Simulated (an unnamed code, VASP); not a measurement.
# BaHCl: VASP beside the unnamed code

Wanted: the spread between two codes on one cell, functional and k mesh. The cell is taken from a series of runs on this material, whose earlier steps may have relaxed, scaled, displaced or heated it; both programs get it as it stands.

Main program and level: unnamed code; plane waves, with VASP 6.6.1 beside it; HSE06 with D3(BJ).

## Step 1: The structure

Symmetry: P4/nmm, No. 129, tetragonal system. The conventional cell has a = 4.408 Å, b = 4.408 Å, c = 7.202 Å, α = 90.00°, β = 90.00°, γ = 90.00°. Nearest to Ba lie 4 H at 2.66 Å and 6 Cl at 3.22 to 3.98 Å. Nearest to H lie 4 Ba at 2.66 Å. Nearest to Cl lie 6 Ba at 3.22 to 3.98 Å and 4 H at 3.33 Å. Farther neighbours and most contacts between anions are not listed.

## Step 2: unnamed code: single point, HSE06 with D3(BJ)

Unnamed-code runs on PAW files that the input asks for by source.

A single point takes one fixed geometry, so differences don't come from the geometry; what else differs is listed under the comparison.

input.yaml reads:

```yaml
crystal:
  lattice:
    - [4.408, 0.0, 0.0]
    - [0.0, 4.408, 0.0]
    - [0.0, 0.0, 7.202]
  atoms:
    - { symbol: Ba, position: [0.0, 0.5, 0.2072424129] }
    - { symbol: Ba, position: [0.5, 0.0, 0.7927575871] }
    - { symbol: H, position: [0.0, 0.0, 0.0] }
    - { symbol: H, position: [0.5, 0.5, 0.0] }
    - { symbol: Cl, position: [0.0, 0.5, 0.6541690174] }
    - { symbol: Cl, position: [0.5, 0.0, 0.3458309826] }
kpoints:
  mp_grid: { grid: [3, 3, 2] }
hamiltonian:
  xc: hse06
  pseudopotentials: { kind: paw, source: dft }
  dispersion: d3bj
scf:
  occupations: { method: fixed }
  n_extra_bands: 6
  lower_state_search: "off"
  convergence: { dr2_threshold: 1.0e-09 }
output:
  eigenvalues: true
```

On the command line:

```console
dft run input.yaml --threads 16 --pin off --max-ram 64512MiB --backend cuda --events-out ev --progress --plain --runs-dir out --devices 1 --max-vram 78GiB
```

Numbers of over 12 decimals in the logs are rounded to 6 here.

Log:

```text
scf.n_extra_bands = 6 over 18 filled bands (N_el = 36.0): the run solves 24 bands
GPUs: using 1 of 1 available (devices: 1).
Engine: dft, aarch64-unknown-linux-gnu
Pseudopotentials: kind: paw
Pseudopotential: Ba, paw, valence charge 10, recommended cutoff 300 eV (normal), Ba.paw
Pseudopotential: H, paw, valence charge 1, recommended cutoff 800 eV (normal), H.paw
Pseudopotential: Cl, paw, valence charge 7, recommended cutoff 660 eV (normal), Cl.paw
Functional definition: HSE06
  parameter a = 0.25
  parameter omega = 0.11/bohr
  exchange = pbe_x - a*pbe_x_sr(omega) + a*exact_x_sr(omega)
  correlation = pbe_c
davidson cushion auto → on  (no smearing: the cushion is to keep the highest requested band from converging to the state above it; pin scf.eigensolver.cushion to override)
[...]
Crystal: 6 atoms, lattice volume = 139.938 Å³
Basis set: ecut = 800 eV, 7173 PW (Γ)
Bands: 24, of which v1, the nominal top of the filled ones, is band 18 counted from 1 (17 counted from 0)
Symmetry: 16 space group operations
Space group: P4/nmm (ITA 129), of the structure as read, at distance tolerance 5.2e-5 Å
k-points: 6 of 18
Non-local potential: Ba, projectors of the file, l = 0: 3, l = 1: 2, l = 2: 2, l = 3: 2
Non-local potential: H, projectors of the file, l = 0: 2, l = 1: 1, l = 2: 1
Non-local potential: Cl, projectors of the file, l = 0: 2, l = 1: 2, l = 2: 2, l = 3: 1
PAW form: soft (Blöchl's): semilocal exchange-correlation on the pseudo side does not see the compensation charge
PAW frozen core: Ba, regenerated for the run's functional, and the local potential with it (the file was generated under x = pbe(κ = 0.804, μ = 0.219515), c = pbe(β = 0.066725))
PAW frozen core: Cl, regenerated for the run's functional, and the local potential with it (the file was generated under x = pbe(κ = 0.804, μ = 0.219515), c = pbe(β = 0.066725))
PAW one-centre angular grid: Ba, 194 points (default); XC on 64 Gauss nodes
PAW one-centre angular grid: H, 110 points (default); XC on 64 Gauss nodes
PAW one-centre angular grid: Cl, 194 points (default); XC on 64 Gauss nodes
Initial density: superposition of atomic densities (chi_scale 0.1, normalization cell, long waves kept (reshape's long-wave potential 0.18 eV rms))
Initial wavefunctions: pseudopotential atomic-orbital guess
[...]
Functional: x = pbe(κ = 0.804, μ = 0.219515), c = pbe(β = 0.066725), warm-up for x = pbe(κ = 0.804, μ = 0.219515) + 0.25 (exact − pbe) at short range (hse, ω = 0.207870 Å⁻¹), c = pbe(β = 0.066725); HSE06 as pw.x's `hse` composes it (authors' and Libxc's form: `xc: wpbeh`)
SCF iter   1: F=—  HF=-14078.390849 eV  |F-HF|=—  |Δ(HF+E_count)|=         —  Δρ=9.11e-2  dr2=3.13e1  ethr=1.00e-1  ⟨swp⟩=7.7  Hψ=532  notcnv=0
preconditioner: auto → none  [insulator: Δε(μ)=1.843 eV  Ē_g=10.945 eV  n_scr=20 (ndim 8)  ℏωp=17.8 eV  f_vac=0.002]
SCF iter   2: F=—  HF=-14073.880425 eV  |F-HF|=—  |Δ(HF+E_count)|=    4.51e0  Δρ=5.42e-2  dr2=1.03e1  ethr=8.71e-2  ⟨swp⟩=5.3  Hψ=465  notcnv=0
[...]
SCF iter   7: F=-14070.523008 eV  HF=-14070.523398 eV  |F-HF|=3.89e-4  |Δ(HF+E_count)|=   8.38e-4  Δρ=4.37e-4  dr2=4.82e-4  ethr=1.25e-5  ⟨swp⟩=4.0  Hψ=419  notcnv=0
SCF 1 stopped early in 7 iterations: F = -14070.523008 eV  dr2 = 4.82e-4
  greatest PAW one-centre occupation: 0.879 electrons in one spin orbital (limit 2), on the Ba atom at site 1 (counted from 0), in its partial waves of l = 0
[...]
Exchange kernel: α = 0.2500, screened, ω = 0.2079 Å⁻¹, Wigner–Seitz truncation, v(0) = 1010.9634 eV·Å³, q-mesh 3×3×2, nearest image of the exchange supercell L = 13.22 Å, pair-density grid 24×24×40, without the augmentation charges, whose exchange is taken in its separable form by FFT convolution over the k-point mesh (sized by the pseudopotential files, 45×45×72 at the most), smooth part of the exact exchange by density-matrix convolution in up to 5.71 GiB of GPU memory as planned if the GPU has room (build and FFT work areas not counted)
Frozen-core exchange: fock
SCF iter   1: F=—  HF=-14082.250719 eV  |F-HF|=—  |Δ(HF+E_count)|=         —  Δρ=2.95e-3  dr2=1.73e-2  ethr=1.34e-5  ⟨swp⟩=7.7  Hψ=841  notcnv=0
preconditioner: auto → none  [insulator: Δε(μ)=4.534 eV  Ē_g=13.924 eV  n_scr=20 (ndim 8)  ℏωp=17.8 eV  f_vac=0.006]
SCF iter   2: F=—  HF=-14082.246701 eV  |F-HF|=—  |Δ(HF+E_count)|=   4.02e-3  Δρ=1.71e-3  dr2=9.75e-3  ethr=1.34e-5  ⟨swp⟩=4.0  Hψ=475  notcnv=0
[...]
SCF iter   7: F=-14082.250782 eV  HF=-14082.250783 eV  |F-HF|=2.41e-7  |Δ(HF+E_count)|=   2.74e-6  Δρ=1.20e-5  dr2=6.01e-7  ethr=2.11e-8  ⟨swp⟩=3.2  Hψ=366  notcnv=0
SCF 2 stopped early in 7 iterations: F = -14082.250782 eV  dr2 = 6.01e-7
  greatest PAW one-centre occupation: 0.877 electrons in one spin orbital (limit 2), on the Ba atom at site 1 (counted from 0), in its partial waves of l = 0
hybrid outer 1: dexx = +7.976e-3 eV, tail = 8.37e-6 eV
[...]
Exchange kernel: α = 0.2500, screened, ω = 0.2079 Å⁻¹, Wigner–Seitz truncation, v(0) = 1010.9634 eV·Å³, q-mesh 3×3×2, nearest image of the exchange supercell L = 13.22 Å, pair-density grid 24×24×40, without the augmentation charges, whose exchange is taken in its separable form by FFT convolution over the k-point mesh (sized by the pseudopotential files, 45×45×72 at the most), smooth part of the exact exchange by density-matrix convolution in up to 5.71 GiB of GPU memory as planned if the GPU has room (build and FFT work areas not counted)
Frozen-core exchange: fock
SCF iter   1: F=—  HF=-14082.250712 eV  |F-HF|=—  |Δ(HF+E_count)|=         —  Δρ=1.88e-5  dr2=2.61e-7  ethr=1.16e-7  ⟨swp⟩=4.2  Hψ=386  notcnv=0
[...]
SCF iter   2: F=—  HF=-14082.250712 eV  |F-HF|=—  |Δ(HF+E_count)|=   3.99e-7  Δρ=1.06e-5  dr2=7.98e-8  ethr=5.82e-10  ⟨swp⟩=5.8  Hψ=678  notcnv=0  defer=1
SCF iter   3: F=—  HF=-14082.250712 eV  |F-HF|=—  |Δ(HF+E_count)|=   1.33e-7  Δρ=3.69e-6  dr2=1.82e-8  ethr=1.81e-10  ⟨swp⟩=5.5  Hψ=503  notcnv=0
iter 4 solved again at ethr=4.74e-12 eV; its pass at ethr=4.78e-11 eV (dr2=1.71e-9 eV) is discarded
SCF iter   4: F=—  HF=-14082.250712 eV  |F-HF|=—  |Δ(HF+E_count)|=   6.34e-9  Δρ=1.11e-6  dr2=1.86e-9  ethr=4.74e-12  ⟨swp⟩=5.5  Hψ=861  notcnv=0
SCF iter   5: F=-14082.250712 eV  HF=-14082.250712 eV  |F-HF|=5.82e-11  |Δ(HF+E_count)|=  6.66e-10  Δρ=2.72e-7  dr2=1.72e-10  ethr=4.74e-12  ⟨swp⟩=3.0  Hψ=379  notcnv=0
SCF 3 converged in 5 iterations: F = -14082.250712 eV  dr2 = 1.72e-10
hybrid outer 2: dexx = +1.764e-7 eV, tail = 1.41e-9 eV, Δε = 6.44e-4 eV (about 8.61e-6 eV left of the loop's levels)
hybrid SCF converged: 2 outer / 12 inner (+7 warm-up), last move |dexx| = 1.76e-7 eV, tail = 1.41e-9 eV
Stability not checked: this state was not tested for a lower state beside it, because the functional holds exact exchange (a hybrid, or Hartree-Fock), whose exchange loop this test does not read (fock_operator; see scf.lower_state_search)
Free energy (F): -14082.250713 eV
Frozen-core exchange: fock
Harris-Foulkes:  -14082.250713 eV  (|F-HF|=5.82e-11)
Internal energy: -14082.250713 eV  (E = F + TS)
E sigma→0 (E₀):  -14082.250713 eV
Fermi energy:    4.326091 eV
--- Per-component energies (eV) ---
  E_band       = -185.657254
  E_kinetic    = 777.030837
  E_local      = -1212.538462  (includes V_loc(G=0)·N_el)
  E_nonlocal   = 277.809027
  E_hartree    = 305.451266
  E_xc         = -812.229242
  E_vxc        = -545.017778  (∫ρ·V_xc dr)
  E_exx        = -72.246596  (= α·E_x^exact, valence–valence)
  E_paw        = -11428.473211  (= ΣΔE_a)
  E_vpaw       = 50.649781  (= ΣTr[D̂ρ^β])
  E_aug_tail   = -0.000040  (compensation charges beyond the density's cutoff)
  E_ewald      = -1914.961929
  E_disp       = -1.571881  (pairwise vdW)
  E_core_change = -0.520481  (= ΣΔE_core)
  E_smearing   = -0.000000  (= −TS)
  E_closure    = 0.000000  (closes the sum)
  Σ components = -14082.250713   (vs F -14082.250713, Δ=0.00e0)
--- Band table (eV; the first three rows and the last of 6) ---
  k-point 0: bands = [... 14 lower, 2.3741, 2.3741, 3.4670, 3.9286, 9.4086, 9.9615, 10.4947, 10.4947, ... 2 higher]
  k-point 1: bands = [... 14 lower, 2.3979, 2.3979, 3.9476, 4.3261, 8.8446, 9.8329, 10.7605, 10.7605, ... 2 higher]
  k-point 2: bands = [... 14 lower, 1.9745, 2.2904, 4.0001, 4.0090, 9.9985, 10.2604, 10.4263, 10.4361, ... 2 higher]
  k-point 5: bands = [... 14 lower, 1.9884, 2.2964, 4.0391, 4.0716, 10.8757, 11.0554, 11.1714, 11.7432, ... 2 higher]
```

It took 3.4 s on 1 × NVIDIA GB200 (shared by up to 2 runs) with 16 threads of Arm Neoverse V2, shared host; peak memory 1.3 GiB.

## Step 3: VASP: single point, HSE06 with D3(BJ)

The same cell, functional and mesh now go to VASP, with its own data sets.

Lines of VASP's logs that name or quote its potential files are left out.

The run reads the wave functions of an earlier VASP run, which isn't shown here.

INCAR reads:

```
SYSTEM = BaHCl
PREC = Accurate
ENCUT = 400
EDIFF = 1E-06
NELM = 100
ISMEAR = 0
SIGMA = 0.01
LREAL = .FALSE.
ALGO = Normal
LHFCALC = .TRUE.
AEXX = 0.25
GGA = PE
HFSCREEN = 0.208
IVDW = 12
VDW_S6 = 1
VDW_S8 = 2.31
VDW_A1 = 0.383
VDW_A2 = 5.685
LASPH = .TRUE.
NBANDS = 24
PRECFOCK = Fast
LORBIT = 11
LWAVE = .FALSE.
LCHARG = .FALSE.
ISIF = 2
```

POSCAR reads:

```
BaHCl
1.0
    4.4080000000      0.0000000000      0.0000000000
    0.0000000000      4.4080000000      0.0000000000
    0.0000000000      0.0000000000      7.2020000000
Ba H Cl
2 2 2
Direct
    0.0000000000      0.5000000000      0.2072424129
    0.5000000000      0.0000000000      0.7927575871
    0.0000000000      0.0000000000      0.0000000000
    0.5000000000      0.5000000000      0.0000000000
    0.0000000000      0.5000000000      0.6541690174
    0.5000000000      0.0000000000      0.3458309826
```

KPOINTS reads:

```
Automatic mesh
0
Gamma
3 3 2
0 0 0
```

The projector-augmented-wave data sets are Ba_sv, H and Cl (PBE family, release 64).

On the command line:

```console
export OMP_NUM_THREADS=3
mpirun -np 1 vasp_std
```

Log:

```text
[banner, memory and clock lines left out]
running    1 mpi-ranks, on    1 nodes
 distrk:  each k-point on    1 cores,    1 groups
 distr:  one band on    1 cores,    1 groups
 Offloading initialized ...    1 GPUs detected
 POSCAR found type information on POSCAR BaH Cl
 POSCAR found :  3 types and       6 ions
 LDA part: xc-table for (Slater+PW92), standard interpolation
 found WAVECAR, reading the header
 POSCAR, INCAR and KPOINTS ok, starting setup
 FFT: planning ... GRIDC
 FFT: planning ... GRID_SOFT
 FFT: planning ... GRID
 reading WAVECAR
 the WAVECAR file was read successfully
 initial charge from wavefunction
 entering main loop
       N       E                     dE             d eps       ncg     rms          rms(c)
DAV:   1    -0.268888661145E+02   -0.26889E+02   -0.49733E-01   312   0.418E+00    0.801E-01
DAV:   2    -0.268963962165E+02   -0.75301E-02   -0.38466E-02   448   0.927E-01    0.423E-01
DAV:   3    -0.268951113147E+02    0.12849E-02   -0.15233E-03   360   0.225E-01    0.263E-01
DAV:   4    -0.268946909224E+02    0.42039E-03   -0.94190E-04   352   0.147E-01    0.166E-01
DAV:   5    -0.268946240539E+02    0.66869E-04   -0.28422E-04   416   0.729E-02    0.999E-02
DAV:   6    -0.268946105861E+02    0.13468E-04   -0.51029E-05   408   0.347E-02    0.558E-02
DAV:   7    -0.268946069167E+02    0.36694E-05   -0.10600E-05   416   0.175E-02    0.320E-02
DAV:   8    -0.268946060275E+02    0.88916E-06   -0.22862E-06   272   0.101E-02
   1 F= -.28466087E+02 E0= -.28466087E+02  d E =-.352930E-53
```

Parts of OUTCAR (step 3):

```text
ion  position               nearest neighbor table
   1  0.000  0.500  0.207-   3 2.66   4 2.66   3 2.66   4 2.66   5 3.22   6 3.27   6 3.27   6 3.27
                             6 3.27   2 4.32   2 4.32   2 4.32   2 4.32
   2  0.500  0.000  0.793-   3 2.66   4 2.66   4 2.66   3 2.66   6 3.22   5 3.27   5 3.27   5 3.27
                             5 3.27   1 4.32   1 4.32   1 4.32   1 4.32
   3  0.000  0.000  0.000-   1 2.66   2 2.66   1 2.66   2 2.66
   4  0.500  0.500  0.000-   1 2.66   2 2.66   2 2.66   1 2.66
   5  0.000  0.500  0.654-   1 3.22   2 3.27   2 3.27   2 3.27   2 3.27
   6  0.500  0.000  0.346-   2 3.22   1 3.27   1 3.27   1 3.27   1 3.27

  LATTYP: Found a simple tetragonal cell.
 ALAT       =     4.4080000000
 C/A-ratio  =     1.6338475499

 Subroutine GETGRP returns: Found 16 space group operations
 (whereof  8 operations were pure point group operations)

The static configuration has the point symmetry D_2d.
 The point group associated with its full space group is D_4h.

 Found      6 irreducible k-points:

   k-points           NKPTS =      6   k-points in BZ     NKDIM =     18   number of bands    NBANDS=     24

   dimension x,y,z NGX =    30 NGY =   30 NGZ =   48
   dimension x,y,z NGXF=    60 NGYF=   60 NGZF=   96

   ENCUT  =  400.0 eV  29.40 Ry    5.42 a.u.   7.19  7.19 11.74*2*pi/ulx,y,z

   NELECT =      36.0000    total number of electrons

 k-points in reciprocal lattice and weights: Automatic mesh
   0.00000000  0.00000000  0.00000000       0.056
   0.33333333  0.00000000  0.00000000       0.222
   0.33333333  0.33333333  0.00000000       0.222
   0.00000000  0.00000000  0.50000000       0.056
   0.33333333  0.00000000  0.50000000       0.222
   0.33333333  0.33333333  0.50000000       0.222

  exchange ACFDT corr.  =         0.00000000  see jH, gK, PRB 81, 115126

 average (electrostatic) potential at core
       1 -33.6752       2 -33.6752       3 -27.8141       4 -27.8141       5 -89.6899
       6 -89.6899

 E-fermi :   0.1356

 k-point     1 :       0.0000    0.0000    0.0000
  band No.  band energies     occupation
    ...
     14      -2.1246      2.00000
     15      -1.8985      2.00000
     16      -1.8985      2.00000
     17      -0.8300      2.00000
     18      -0.3466      2.00000
     19       5.0907      0.00000
     20       5.6461      0.00000
     21       6.1991      0.00000
     22       6.1991      0.00000
     23       6.5282      0.00000
    ...

 k-point     2 :       0.3333    0.0000    0.0000
  band No.  band energies     occupation
    ...
     14      -2.5449      2.00000
     15      -2.3039      2.00000
     16      -1.9869      2.00000
     17      -0.2855      2.00000
     18      -0.2684      2.00000
     19       5.7019      0.00000
     20       5.9478      0.00000
     21       6.1246      0.00000
     22       6.1377      0.00000
     23       6.9708      0.00000
    ...

 k-point     3 :       0.3333    0.3333    0.0000
  band No.  band energies     occupation
    ...
     14      -2.3141      2.00000
     15      -2.2261      2.00000
     16      -2.0070      2.00000
     17      -0.4721      2.00000
     18      -0.2909      2.00000
     19       5.5850      0.00000
     20       5.7320      0.00000
     21       7.1192      0.00000
     22       7.5971      0.00000
     23       7.7330      0.00000
    ...

 Edisp (eV)   -1.57148

  Total      -1.25173    -1.25173    -1.01451     0.00000    -0.00000     0.00000
  in kB     -14.33124   -14.33124   -11.61535     0.00000    -0.00000     0.00000
  external pressure =      -13.43 kB  Pullay stress =        0.00 kB

  energy-cutoff  :      400.00
  volume of cell :      139.94
      direct lattice vectors                 reciprocal lattice vectors
     4.408000000  0.000000000  0.000000000     0.226860254  0.000000000  0.000000000
     0.000000000  4.408000000  0.000000000     0.000000000  0.226860254  0.000000000
     0.000000000  0.000000000  7.202000000     0.000000000  0.000000000  0.138850319

 POSITION                                       TOTAL-FORCE (eV/Angst)
 -----------------------------------------------------------------------------------
      0.00000      2.20400      1.49256         0.000000      0.000000      0.007027
      2.20400      0.00000      5.70944         0.000000     -0.000000     -0.007027
      0.00000      0.00000      0.00000         0.000000      0.000000      0.000000
      2.20400      2.20400      0.00000         0.000000     -0.000000      0.000000
      0.00000      2.20400      4.71133         0.000000     -0.000000     -0.010131
      2.20400      0.00000      2.49067         0.000000     -0.000000      0.010131
 -----------------------------------------------------------------------------------
    total drift:                                0.000000      0.000001      0.000000

  FREE ENERGIE OF THE ION-ELECTRON SYSTEM (eV)
  ---------------------------------------------------
  free  energy   TOTEN  =       -28.4660870873 eV

  energy  without entropy=      -28.4660870873  energy(sigma->0) =      -28.46608709

 total charge
# of ion       s       p       d       tot
------------------------------------------
    1        2.002   5.623   0.227   7.853
    2        2.002   5.623   0.227   7.853
    3        0.536   0.001   0.000   0.536
    4        0.536   0.001   0.000   0.536
    5        1.585   3.583   0.000   5.168
    6        1.585   3.583   0.000   5.168
--------------------------------------------------
tot          8.246  18.414   0.454  27.115

[... 3 further parts left out ...]
```

Harder data sets than Ba_sv exist (the GW ones), and pressures, volumes and forces can shift noticeably with them.

## Step 4: Comparison

Known differences besides the potentials themselves: exact exchange at q = 0 is treated differently, which shows on coarse meshes; VASP keeps PBE cores, the unnamed code makes them for the functional; fixed occupations in the unnamed code, narrow Gaussian smearing in VASP; the cutoff is 800 eV in the unnamed code and 400 eV in VASP; VASP takes a coarser grid for exact exchange (PRECFOCK = Fast). Total energies have different zeros and are not compared.

Compared:

```
              quantity  unnamed  VASP  difference
gap on the k mesh (eV)   4.518  4.511      +0.008
```

A gap on the mesh is an upper bound, since the band edges may lie between its points.

## Step 5: Outcome

| Property | Result |
| --- | --- |
| difference in gap on the k mesh (single point, HSE06 with D3(BJ)) | 0.0079 eV |

**Reading.** The difference in gap on the k mesh is 0.0079 eV (single point, HSE06 with D3(BJ)), within the 0.08 eV picked in this series as the mark of a large difference. Such differences can come from data sets, numerical settings and the points named under the comparisons, not from the functional's error against experiment.

[Lines on the potential files, build, host, timing and source positions are cut from VASP's logs without a mark.]

[Logs are printed without paths, hosts, clocks, repeated set-up lines and the standing remarks that a program may print on its own settings, such as how far it seeks lower states.]

[Hosts, paths, dates, database ids (printed as entryN), source tags and the programs' standing remarks are cut or masked in the printed files.]

[VASP runs that did not converge can be left out without a line of their own.]
